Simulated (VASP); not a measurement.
# Ta2O5 (I-42m) in VASP: further runs, part 2 of 2

VASP 6.6.1. Earlier steps stand in the parts before.

**3. Single point, r2SCAN (atoms displaced along a vibrational mode)**

The input, POSCAR:

```
Ta2O5
1.0
   -2.6235558931      2.6235558931      4.7757106043
    2.6235558931     -2.6235558931      4.7757106043
    2.6235558931      2.6235558931     -4.7757106043
Ta O
2 5
Direct
    0.1972472311      0.1972472311      0.0000000000
    0.8027527689      0.8027527689      0.0000000000
    0.0000000000      0.0000000000      0.0000000000
    0.4924069696     -0.0239661928      0.0000000000
   -0.0239661928      0.4924069696      0.0000000000
    0.0239661928      0.0239661928      0.5163731624
    0.5075930304      0.5075930304      0.4836268376
```

The input, INCAR.step1:

```
SYSTEM = Ta2O5
ALGO = Normal
EDIFF = 1E-4
ENCUT = 520
GGA = PE
ISMEAR = 0
LASPH = .TRUE.
LCHARG = .FALSE.
LREAL = .FALSE.
LWAVE = .TRUE.
NBANDS = 35
NELM = 60
PREC = Accurate
SIGMA = 0.05
```

The input, INCAR.step2:

```
SYSTEM = Ta2O5
ALGO = Normal
EDIFF = 1E-6
ENCUT = 520
ISIF = 2
ISMEAR = 0
ISTART = 1
LASPH = .TRUE.
LCHARG = .FALSE.
LMIXTAU = .TRUE.
LREAL = .FALSE.
LWAVE = .FALSE.
METAGGA = R2SCAN
NBANDS = 35
NELM = 60
PREC = Accurate
SIGMA = 0.05
```

The input, KPOINTS:

```
k-points
0
G
  8 8 8
  0 0 0
```

Potentials or basis: VASP PAW PBE potentials, release 64 (Ta_pv, O).

The run is started by

```sh
$ cat potpaw_PBE.64/Ta_pv/POTCAR potpaw_PBE.64/O/POTCAR > POTCAR
$ cp INCAR.step1 INCAR
$ mpirun -np 1 vasp_std > vasp.out
$ cp INCAR.step2 INCAR
$ mpirun -np 1 vasp_std > vasp.out
```

OUTCAR:

```text
SYSTEM = Ta2O5
   EDIFF = 1E-6
   ENCUT = 520
   ISIF = 2
   ISMEAR = 0
   ISTART = 1
   LASPH = .TRUE.
   LREAL = .FALSE.
   METAGGA = R2SCAN
   NELM = 60
   PREC = Accurate

 ion  position               nearest neighbor table
   1  0.197  0.197  0.000-   3 1.88   6 1.91   7 1.91   4 1.95   5 1.95
   2  0.803  0.803  0.000-   3 1.88   4 1.91   5 1.91   6 1.95   7 1.95
   3  0.000  0.000  0.000-   1 1.88   2 1.88
   4  0.492  0.976  0.000-   2 1.91   1 1.95
   5  0.976  0.492  0.000-   2 1.91   1 1.95
   6  0.024  0.024  0.516-   1 1.91   2 1.95
   7  0.508  0.508  0.484-   1 1.91   2 1.95

  LATTYP: Found a body centered tetragonal cell.
 ALAT       =     5.2471117862
 C/A-ratio  =     1.8203197488

  Lattice vectors:

 A1 = (  -2.6235558931,   2.6235558931,   4.7757106043)
 A2 = (   2.6235558931,  -2.6235558931,   4.7757106043)
 A3 = (   2.6235558931,   2.6235558931,  -4.7757106043)

Analysis of symmetry for initial positions (statically):
=====================================================================
 Subroutine PRICEL returns:
 Original cell was already a primitive cell.

 Routine SETGRP: Setting up the symmetry group for a
 body centered tetragonal supercell.

 Subroutine GETGRP returns: Found  8 space group operations
 (whereof  8 operations were pure point group operations)
 out of a pool of 16 trial point group operations.

The static configuration has the point symmetry D_2d.

Analysis of symmetry for dynamics (positions and initial velocities):
=====================================================================
 Subroutine PRICEL returns:
 Original cell was already a primitive cell.

 Routine SETGRP: Setting up the symmetry group for a
 body centered tetragonal supercell.

 Subroutine GETGRP returns: Found  8 space group operations
 (whereof  8 operations were pure point group operations)
 out of a pool of 16 trial point group operations.

The dynamic configuration has the point symmetry D_2d.

 Subroutine INISYM returns: Found  8 space group operations
 (whereof  8 operations are pure point group operations),
 and found     1 'primitive' translations

----------------------------------------------------------------------------------------

                                     Primitive cell

  volume of cell :     131.4857

  direct lattice vectors                    reciprocal lattice vectors
    -2.623555893  2.623555893  4.775710604     0.000000000  0.190581036  0.104696461
     2.623555893 -2.623555893  4.775710604     0.190581036  0.000000000  0.104696461
     2.623555893  2.623555893 -4.775710604     0.190581036  0.190581036  0.000000000

  length of vectors
     6.047603064  6.047603064  6.047603064     0.217445350  0.217445350  0.269522286

  position of ions in fractional coordinates (direct lattice)
     0.197247231  0.197247231  0.000000000
     0.802752769  0.802752769  0.000000000
     0.000000000  0.000000000  0.000000000
     0.492406970  0.976033807  0.000000000
     0.976033807  0.492406970  0.000000000
     0.023966193  0.023966193  0.516373162
     0.507593030  0.507593030  0.483626838

[... 38 lines left out ...]
  0.000000  0.000000  0.000000      1.000000
  0.125000  0.000000 -0.000000      8.000000
  0.250000  0.000000 -0.000000      8.000000
  0.375000  0.000000 -0.000000      8.000000
  0.500000  0.000000 -0.000000      4.000000
  0.125000  0.125000 -0.000000      8.000000
[... 16 lines left out ...]
  0.250000  0.125000  0.125000     16.000000
  0.375000  0.125000  0.125000      8.000000
 [... further k-points ...]
   k-points           NKPTS =     59   k-points in BZ     NKDIM =     59   number of bands    NBANDS=     35
   number of dos      NEDOS =    301   number of ions     NIONS =      7
   total plane-waves  NPLWV = 110592
   dimension x,y,z NGX =    48 NGY =   48 NGZ =   48
   dimension x,y,z NGXF=    96 NGYF=   96 NGZF=   96
   ions per type =               2   5
   NGX,Y,Z   is equivalent  to a cutoff of  13.19, 13.19, 13.19 a.u.
   NGXF,Y,Z  is equivalent  to a cutoff of  26.39, 26.39, 26.39 a.u.
 SYSTEM =  Ta2O5
   PREC   = accura    normal or accurate (medium, high low for compatibility)
   ISTART =      1    job   : 0-new  1-cont  2-samecut
   ICHARG =      0    charge: 1-file 2-atom 10-const
   ISPIN  =      1    spin polarized calculation?
   LNONCOLLINEAR =      F non collinear calculations
   LSORBIT =      F    spin-orbit coupling
   LASPH  =      T    aspherical Exc in radial PAW
   ENCUT  =  520.0 eV  38.22 Ry    6.18 a.u.  11.24 11.24 11.24*2*pi/ulx,y,z
   NELM   =     60;   NELMIN=  2; NELMDL=  0     # of ELM steps
   EDIFF  = 0.1E-05   stopping-criterion for ELM
   LREAL  =      F    real-space projection
   EDIFFG = 0.1E-04   stopping-criterion for IOM
   NSW    =      0    number of steps for IOM
   IBRION =     -1    ionic relax: 0-MD 1-quasi-New 2-CG
   NFREE  =      0    steps in history (QN), initial steepest desc. (CG)
   ISIF   =      2    stress and relaxation
   ISYM   =      2    0-nonsym 1-usesym 2-fastsym
   POTIM  = 0.5000    time-step for ionic-motion
   TEBEG  =    0.0;   TEEND  =   0.0 temperature during run
   PSTRESS=    0.0 pullay stress
   NELECT =      52.0000    total number of electrons
   NUPDOWN=      -1.0000    fix difference up-down
   EMIN   =  10.00;   EMAX   =-10.00  energy-range for DOS
   EFERMI =   0.00;   METHOD = LEGACY
   ISMEAR =     0;   SIGMA  =   0.05  broadening in eV -4-tet -1-fermi 0-gaus
   EFERMI_NEDOS =   21; number of points for ismear=-14 and -15
   IALGO  =     38    algorithm
   IMIX   =      4    mixing-type and parameters
     AMIX     =   0.40;   BMIX     =  1.00
     AMIX_MAG =   1.60;   BMIX_MAG =  1.00
  volume/ion in A,a.u.               =      18.78       126.76
  Fermi-wavevector in a.u.,A,eV,Ry     =   1.201664  2.270816 19.646765  1.443996
  Thomas-Fermi vector in A             =   2.337467
   LORBIT       =      0    0 simple, 1 ext, 2 COOP (PROOUT), +10 PAW based schemes
   METAGGA = R2SCAN    functional components
   LHFCALC =     F    Hartree Fock is set to
   AEXX    =    0.0000 exact exchange contribution
   IVDW    =     0    specifies the selected vdW correction
   LEPSILON=     F    determine dielectric tensor
   LRPA    =     F    only Hartree local field effects (RPA)
 non-spin polarized calculation
 Gauss-broadening in eV      SIGMA  =   0.05
  energy-cutoff  :      520.00
  volume of cell :      131.49
 maximum number of plane-waves:      3568
 NGX is ok and might be reduce to    48
   NGX = 23   NGY = 23   NGZ = 23

 number of electron      51.9999999 magnetization

 Free energy of the ion-electron system (eV)
  ---------------------------------------------------
  ext. energy  EPLUGINS =         0.00000000
  ---------------------------------------------------
  free energy    TOTEN  =      -147.49054393 eV

  energy without entropy =     -147.49054393  energy(sigma->0) =     -147.49054393

 E-fermi :  -0.2618     XC(G=0):  -8.6341

 val. band max:       -0.5442629436   @ k =   0.5000   0.5000   0.5000
 cond. band min:       1.6834299241   @ k =   0.0000   0.0000   0.0000
 fundamental gap:      2.2276928677
 Fermi energy:        -0.2617867907

 k-point     1 :       0.0000    0.0000    0.0000
  band No.  band energies     occupation
      1     -36.9001      2.00000
      2     -36.7777      2.00000
      3     -36.6587      2.00000
      4     -36.6587      2.00000
      5     -36.5251      2.00000
      6     -36.5251      2.00000
[... 901 lines left out ...]
     34       5.6800      0.00000
     35       6.6335      0.00000

 [... further k-points ...]

------------------------ aborting loop because EDIFF is reached ----------------------------------------

  FORCE on cell =-STRESS in cart. coord.  units (eV):
  Direction    XX          YY          ZZ          XY          YZ          ZX
  --------------------------------------------------------------------------------------
  -------------------------------------------------------------------------------------
  Total       -0.8097197     -0.8097197      0.5844009      0.0000000      0.0000000      0.0000000
  in kB       -9.8665797     -9.8665797      7.1210296      0.0000000      0.0000000      0.0000000
  external PRESSURE =      -4.2040433 kB  Pullay stress =       0.0000000 kB

 VOLUME and BASIS-vectors are now :
 -----------------------------------------------------------------------------
  energy-cutoff  :      520.00
  volume of cell :      131.49
      direct lattice vectors                 reciprocal lattice vectors
    -2.623555893  2.623555893  4.775710604     0.000000000  0.190581036  0.104696461
     2.623555893 -2.623555893  4.775710604     0.190581036  0.000000000  0.104696461
     2.623555893  2.623555893 -4.775710604     0.190581036  0.190581036  0.000000000

 POSITION                                       TOTAL-FORCE (eV/Angst)
 -----------------------------------------------------------------------------------
      0.00000      0.00000      1.88399         0.000000     -0.000000      0.367739
      0.00000      0.00000      7.66743         0.000000      0.000000     -0.367739
      0.00000      0.00000      0.00000         0.000000      0.000000     -0.000000
      1.26882     -1.26882      7.01285        -0.055593      0.055593     -0.245270
     -1.26882      1.26882      7.01285         0.055593     -0.055593     -0.245270
      1.35473      1.35473     -2.23714         0.055593      0.055593      0.245270
      1.26882      1.26882      2.53857        -0.055593     -0.055593      0.245270
 -----------------------------------------------------------------------------------
    total drift:                               -0.000005     -0.000005     -0.000004

  FREE ENERGIE OF THE ION-ELECTRON SYSTEM (eV)
  ---------------------------------------------------
  free  energy   TOTEN  =      -147.4905439273 eV

  energy  without entropy=     -147.4905439273  energy(sigma->0) =     -147.49054393
```

It took 18 min on 1 thread of Intel Xeon Platinum 8259CL at 2.50GHz (Skylake/Cascade Lake), shared host; peak memory 0.49 GiB.

What came out:

- Free energy: -147.4905 eV
- Pressure: -0.4 GPa
- Largest force: 0.368 eV/Å
- Band gap on the k mesh: 2.23 eV (least direct gap 2.23 eV)

Forces on the atoms (eV/Å):
```
Ta   0.000  0.000  0.368
Ta   0.000  0.000 -0.368
O    0.000  0.000  0.000
O   -0.056  0.056 -0.245
O    0.056 -0.056 -0.245
O    0.056  0.056  0.245
O   -0.056 -0.056  0.245
```

Caveat: the cell differs from its parent crystal (atoms displaced along a vibrational mode); the PAW data sets were made with another functional, which shifts forces and pressure a little; spin-orbit coupling is left out, which moves the levels of the heavy elements.
